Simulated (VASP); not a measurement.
# Ca3PbO (Pm-3m) in VASP: a series of runs, part 2 of 2

VASP 6.6.1. Earlier steps stand in the parts before.

## Step 3: Single point, r2SCAN

The input, POSCAR:

```
Ca3PbO
1.0
    4.8470000000      0.0000000000      0.0000000000
    0.0000000000      4.8470000000      0.0000000000
    0.0000000000      0.0000000000      4.8470000000
Ca Pb O
3 1 1
Direct
    0.0000000000      0.5000000000      0.5000000000
    0.5000000000      0.0000000000      0.5000000000
    0.5000000000      0.5000000000      0.0000000000
    0.0000000000      0.0000000000      0.0000000000
    0.5000000000      0.5000000000      0.5000000000
```

The input, INCAR.step1:

```
SYSTEM = Ca3PbO
  PREC = Accurate
  ENCUT = 520
  ISMEAR = -1
  SIGMA = 0.1
  LREAL = .False.
  LASPH = .True.
  NELM = 100
  NBANDS = 33
  GGA = PE
  ALGO = Normal
  EDIFF = 1E-4
  LWAVE = .True.
  LCHARG = .False.
```

The input, INCAR.step2:

```
SYSTEM = Ca3PbO
  PREC = Accurate
  ENCUT = 520
  EDIFF = 1E-6
  ISMEAR = -1
  SIGMA = 0.1
  LREAL = .False.
  LASPH = .True.
  NELM = 100
  ALGO = Normal
  ISIF = 2
  LWAVE = .False.
  LCHARG = .False.
  METAGGA = R2SCAN
  LMIXTAU = .True.
  NBANDS = 33
  ISTART = 1
```

The input, KPOINTS:

```
Automatic mesh
0
Gamma
  5 5 5
  0 0 0
```

Potentials or basis: VASP PAW PBE potentials, release 64 (Ca_sv, Pb_d, O).

Launch:

```bash
cat potpaw_PBE.64/Ca_sv/POTCAR potpaw_PBE.64/Pb_d/POTCAR potpaw_PBE.64/O/POTCAR > POTCAR
cp INCAR.step1 INCAR
mpirun -np 1 vasp_std > vasp.out
cp INCAR.step2 INCAR
mpirun -np 1 vasp_std > vasp.out
```

OUTCAR:

```text
SYSTEM = Ca3PbO
   PREC = Accurate
   ENCUT = 520
   EDIFF = 1E-6
   ISMEAR = -1
   LREAL = .False.
   LASPH = .True.
   NELM = 100
   ISIF = 2
   METAGGA = R2SCAN
   ISTART = 1

 ion  position               nearest neighbor table
   1  0.000  0.500  0.500-   5 2.42   5 2.42   4 3.43   4 3.43   4 3.43   4 3.43
   2  0.500  0.000  0.500-   5 2.42   5 2.42   4 3.43   4 3.43   4 3.43   4 3.43
   3  0.500  0.500  0.000-   5 2.42   5 2.42   4 3.43   4 3.43   4 3.43   4 3.43
   4  0.000  0.000  0.000-   1 3.43   2 3.43   3 3.43   1 3.43   2 3.43   1 3.43   3 3.43   1 3.43
                             2 3.43   3 3.43   2 3.43   3 3.43
   5  0.500  0.500  0.500-   1 2.42   2 2.42   3 2.42   3 2.42   2 2.42   1 2.42

  LATTYP: Found a simple cubic cell.
 ALAT       =     4.8470000000

  Lattice vectors:

 A1 = (   4.8470000000,   0.0000000000,   0.0000000000)
 A2 = (   0.0000000000,   4.8470000000,   0.0000000000)
 A3 = (   0.0000000000,   0.0000000000,   4.8470000000)

Analysis of symmetry for initial positions (statically):
=====================================================================
 Subroutine PRICEL returns:
 Original cell was already a primitive cell.

 Routine SETGRP: Setting up the symmetry group for a
 simple cubic supercell.

 Subroutine GETGRP returns: Found 48 space group operations
 (whereof 48 operations were pure point group operations)
 out of a pool of 48 trial point group operations.

The static configuration has the point symmetry O_h .

Analysis of symmetry for dynamics (positions and initial velocities):
=====================================================================
 Subroutine PRICEL returns:
 Original cell was already a primitive cell.

 Routine SETGRP: Setting up the symmetry group for a
 simple cubic supercell.

 Subroutine GETGRP returns: Found 48 space group operations
 (whereof 48 operations were pure point group operations)
 out of a pool of 48 trial point group operations.

The dynamic configuration has the point symmetry O_h .

 Subroutine INISYM returns: Found 48 space group operations
 (whereof 48 operations are pure point group operations),
 and found     1 'primitive' translations

----------------------------------------------------------------------------------------

                                     Primitive cell

  volume of cell :     113.8726

  direct lattice vectors                    reciprocal lattice vectors
     4.847000000  0.000000000  0.000000000     0.206313183  0.000000000  0.000000000
     0.000000000  4.847000000  0.000000000     0.000000000  0.206313183  0.000000000
     0.000000000  0.000000000  4.847000000     0.000000000  0.000000000  0.206313183

  length of vectors
     4.847000000  4.847000000  4.847000000     0.206313183  0.206313183  0.206313183

  position of ions in fractional coordinates (direct lattice)
     0.000000000  0.500000000  0.500000000
     0.500000000  0.000000000  0.500000000
     0.500000000  0.500000000  0.000000000
     0.000000000  0.000000000  0.000000000
     0.500000000  0.500000000  0.500000000

  ion indices of the primitive-cell ions
   primitive index   ion index
                 1           1
                 2           2
[... 27 lines left out ...]

 Found     10 irreducible k-points:

 Following reciprocal coordinates:
            Coordinates               Weight
  0.000000  0.000000  0.000000      1.000000
  0.200000  0.000000  0.000000      6.000000
  0.400000  0.000000  0.000000      6.000000
  0.200000  0.200000  0.000000     12.000000
  0.400000  0.200000  0.000000     24.000000
  0.400000  0.400000  0.000000     12.000000
  0.200000  0.200000  0.200000      8.000000
  0.400000  0.200000  0.200000     24.000000
  0.400000  0.400000  0.200000     24.000000
  0.400000  0.400000  0.400000      8.000000
   k-points           NKPTS =     10   k-points in BZ     NKDIM =     10   number of bands    NBANDS=     33
   number of dos      NEDOS =    301   number of ions     NIONS =      5
   total plane-waves  NPLWV =  46656
   dimension x,y,z NGX =    36 NGY =   36 NGZ =   36
   dimension x,y,z NGXF=    72 NGYF=   72 NGZF=   72
   ions per type =               3   1   1
   NGX,Y,Z   is equivalent  to a cutoff of  12.35, 12.35, 12.35 a.u.
   NGXF,Y,Z  is equivalent  to a cutoff of  24.70, 24.70, 24.70 a.u.
 SYSTEM =  Ca3PbO
   PREC   = accura    normal or accurate (medium, high low for compatibility)
   ISTART =      1    job   : 0-new  1-cont  2-samecut
   ICHARG =      0    charge: 1-file 2-atom 10-const
   ISPIN  =      1    spin polarized calculation?
   LNONCOLLINEAR =      F non collinear calculations
   LSORBIT =      F    spin-orbit coupling
   LASPH  =      T    aspherical Exc in radial PAW
   ENCUT  =  520.0 eV  38.22 Ry    6.18 a.u.   9.01  9.01  9.01*2*pi/ulx,y,z
   NELM   =    100;   NELMIN=  2; NELMDL=  0     # of ELM steps
   EDIFF  = 0.1E-05   stopping-criterion for ELM
   LREAL  =      F    real-space projection
   EDIFFG = 0.1E-04   stopping-criterion for IOM
   NSW    =      0    number of steps for IOM
   IBRION =     -1    ionic relax: 0-MD 1-quasi-New 2-CG
   NFREE  =      0    steps in history (QN), initial steepest desc. (CG)
   ISIF   =      2    stress and relaxation
   ISYM   =      2    0-nonsym 1-usesym 2-fastsym
   POTIM  = 0.5000    time-step for ionic-motion
   TEBEG  =    0.0;   TEEND  =   0.0 temperature during run
   PSTRESS=    0.0 pullay stress
   NELECT =      50.0000    total number of electrons
   NUPDOWN=      -1.0000    fix difference up-down
   EMIN   =  10.00;   EMAX   =-10.00  energy-range for DOS
   EFERMI =   0.00;   METHOD = LEGACY
   ISMEAR =    -1;   SIGMA  =   0.10  broadening in eV -4-tet -1-fermi 0-gaus
   EFERMI_NEDOS =   21; number of points for ismear=-14 and -15
   IALGO  =     38    algorithm
   IMIX   =      4    mixing-type and parameters
     AMIX     =   0.40;   BMIX     =  1.00
     AMIX_MAG =   1.60;   BMIX_MAG =  1.00
  volume/ion in A,a.u.               =      22.77       153.69
  Fermi-wavevector in a.u.,A,eV,Ry     =   1.244300  2.351386 21.065667  1.548283
  Thomas-Fermi vector in A             =   2.378573
   LORBIT       =      0    0 simple, 1 ext, 2 COOP (PROOUT), +10 PAW based schemes
   METAGGA = R2SCAN    functional components
   LHFCALC =     F    Hartree Fock is set to
   AEXX    =    0.0000 exact exchange contribution
   IVDW    =     0    specifies the selected vdW correction
   LEPSILON=     F    determine dielectric tensor
   LRPA    =     F    only Hartree local field effects (RPA)
 non-spin polarized calculation
  energy-cutoff  :      520.00
  volume of cell :      113.87
 maximum number of plane-waves:      3084
   NGX = 19   NGY = 19   NGZ = 19

 number of electron      50.0000002 magnetization

 Free energy of the ion-electron system (eV)
  ---------------------------------------------------
  ext. energy  EPLUGINS =         0.00000000
  ---------------------------------------------------
  free energy    TOTEN  =       -92.15303035 eV

  energy without entropy =      -92.14682879  energy(sigma->0) =      -92.14992957

 E-fermi :   5.3946     XC(G=0): -10.2914

 val. band max:        5.2776663429   @ k =   0.0000   0.0000   0.0000
 cond. band min:       5.4804967500   @ k =   0.0000   0.0000   0.0000
 fundamental gap:      0.2028304070
 Fermi energy:         5.3946153405

 k-point     1 :       0.0000    0.0000    0.0000
  band No.  band energies     occupation
      1     -38.0310      2.00000
      2     -37.9517      2.00000
      3     -37.9517      2.00000
      4     -18.3531      2.00000
      5     -18.3531      2.00000
      6     -18.3531      2.00000
[... 349 lines left out ...]
     32       8.8674      0.00000
     33       9.5146      0.00000

------------------------ aborting loop because EDIFF is reached ----------------------------------------

  FORCE on cell =-STRESS in cart. coord.  units (eV):
  Direction    XX          YY          ZZ          XY          YZ          ZX
  --------------------------------------------------------------------------------------
  -------------------------------------------------------------------------------------
  Total       -0.0392661     -0.0392661     -0.0392661      0.0000000     -0.0000000      0.0000000
  in kB       -0.5524706     -0.5524706     -0.5524706      0.0000000     -0.0000000      0.0000000
  external PRESSURE =      -0.5524706 kB  Pullay stress =       0.0000000 kB

 VOLUME and BASIS-vectors are now :
 -----------------------------------------------------------------------------
  energy-cutoff  :      520.00
  volume of cell :      113.87
      direct lattice vectors                 reciprocal lattice vectors
     4.847000000  0.000000000  0.000000000     0.206313183  0.000000000  0.000000000
     0.000000000  4.847000000  0.000000000     0.000000000  0.206313183  0.000000000
     0.000000000  0.000000000  4.847000000     0.000000000  0.000000000  0.206313183

 POSITION                                       TOTAL-FORCE (eV/Angst)
 -----------------------------------------------------------------------------------
      0.00000      2.42350      2.42350         0.000000      0.000000      0.000000
      2.42350      0.00000      2.42350         0.000000      0.000000      0.000000
      2.42350      2.42350      0.00000         0.000000      0.000000      0.000000
      0.00000      0.00000      0.00000         0.000000      0.000000      0.000000
      2.42350      2.42350      2.42350         0.000000      0.000000      0.000000
 -----------------------------------------------------------------------------------
    total drift:                                0.000000      0.000000      0.000000

  FREE ENERGIE OF THE ION-ELECTRON SYSTEM (eV)
  ---------------------------------------------------
  free  energy   TOTEN  =       -92.1530303460 eV

  energy  without entropy=      -92.1468287903  energy(sigma->0) =      -92.14992957
```

Wall time 2.3 min (1 thread of Intel Xeon Platinum 8259CL at 2.50GHz (Skylake/Cascade Lake), shared host); peak memory 0.23 GiB.

What came out:

| Property | Result |
| --- | --- |
| Free energy | -92.1530 eV |
| Pressure | -0.1 GPa |
| Band gap on the k mesh | 0.20 eV |

Caveat: the PAW data sets were made with another functional, which shifts forces and pressure a little; spin-orbit coupling is left out, which moves the levels of the heavy elements; an odd mesh through Γ misses points on the zone boundary, where band edges can lie.
